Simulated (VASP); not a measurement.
YCo4B, 6 atoms in the cell. The typed cell holds 6 atoms: a = 4.992 Å, b = 4.992 Å, c = 3.505 Å, α = 90.00°, β = 90.00°, γ = 120.00°. The cell comes from a database or a generator and needn't be the stable form of this composition. The cell isn't the ideal one: atoms moved at random, drawn with an rms of 0.05 Å.

| Item | Value |
| --- | --- |
| Program | VASP 6.6.1 |
| Task | single point |
| Functional | PBE |
| Potentials or basis | VASP PAW PBE potentials, release 64 (Y_sv, Co, B) |
| Cutoff | 520 eV |
| k mesh | 6 × 6 × 8 |
| Occupations | fermi-dirac, width 0.05 eV |
| Spin | collinear spin, ferromagnetic start |
| Starting moments | [0.0, 2.0, 2.0, 2.0, 2.0, 0.0] μB |
| Further INCAR settings | ALGO = Normal; EDIFF = 1e-07; NBANDS = 38 |

Potentials or basis: VASP PAW PBE potentials, release 64 (Y_sv, Co, B).

The run is started by

```console
$ cat potpaw_PBE.64/Y_sv/POTCAR potpaw_PBE.64/Co/POTCAR potpaw_PBE.64/B/POTCAR > POTCAR
$ mpirun -np 1 vasp_std > vasp.out
```

Hardware: 1 thread of Intel(R) Xeon(R) Platinum 8488C (Sapphire Rapids) (shared host).

How long does it take, and how much memory?

Run time: 19 min on 1 thread of Intel(R) Xeon(R) Platinum 8488C (Sapphire Rapids), with other jobs on the host, peak memory 0.72 GiB. Counts: scf iterations 23, k points 148.
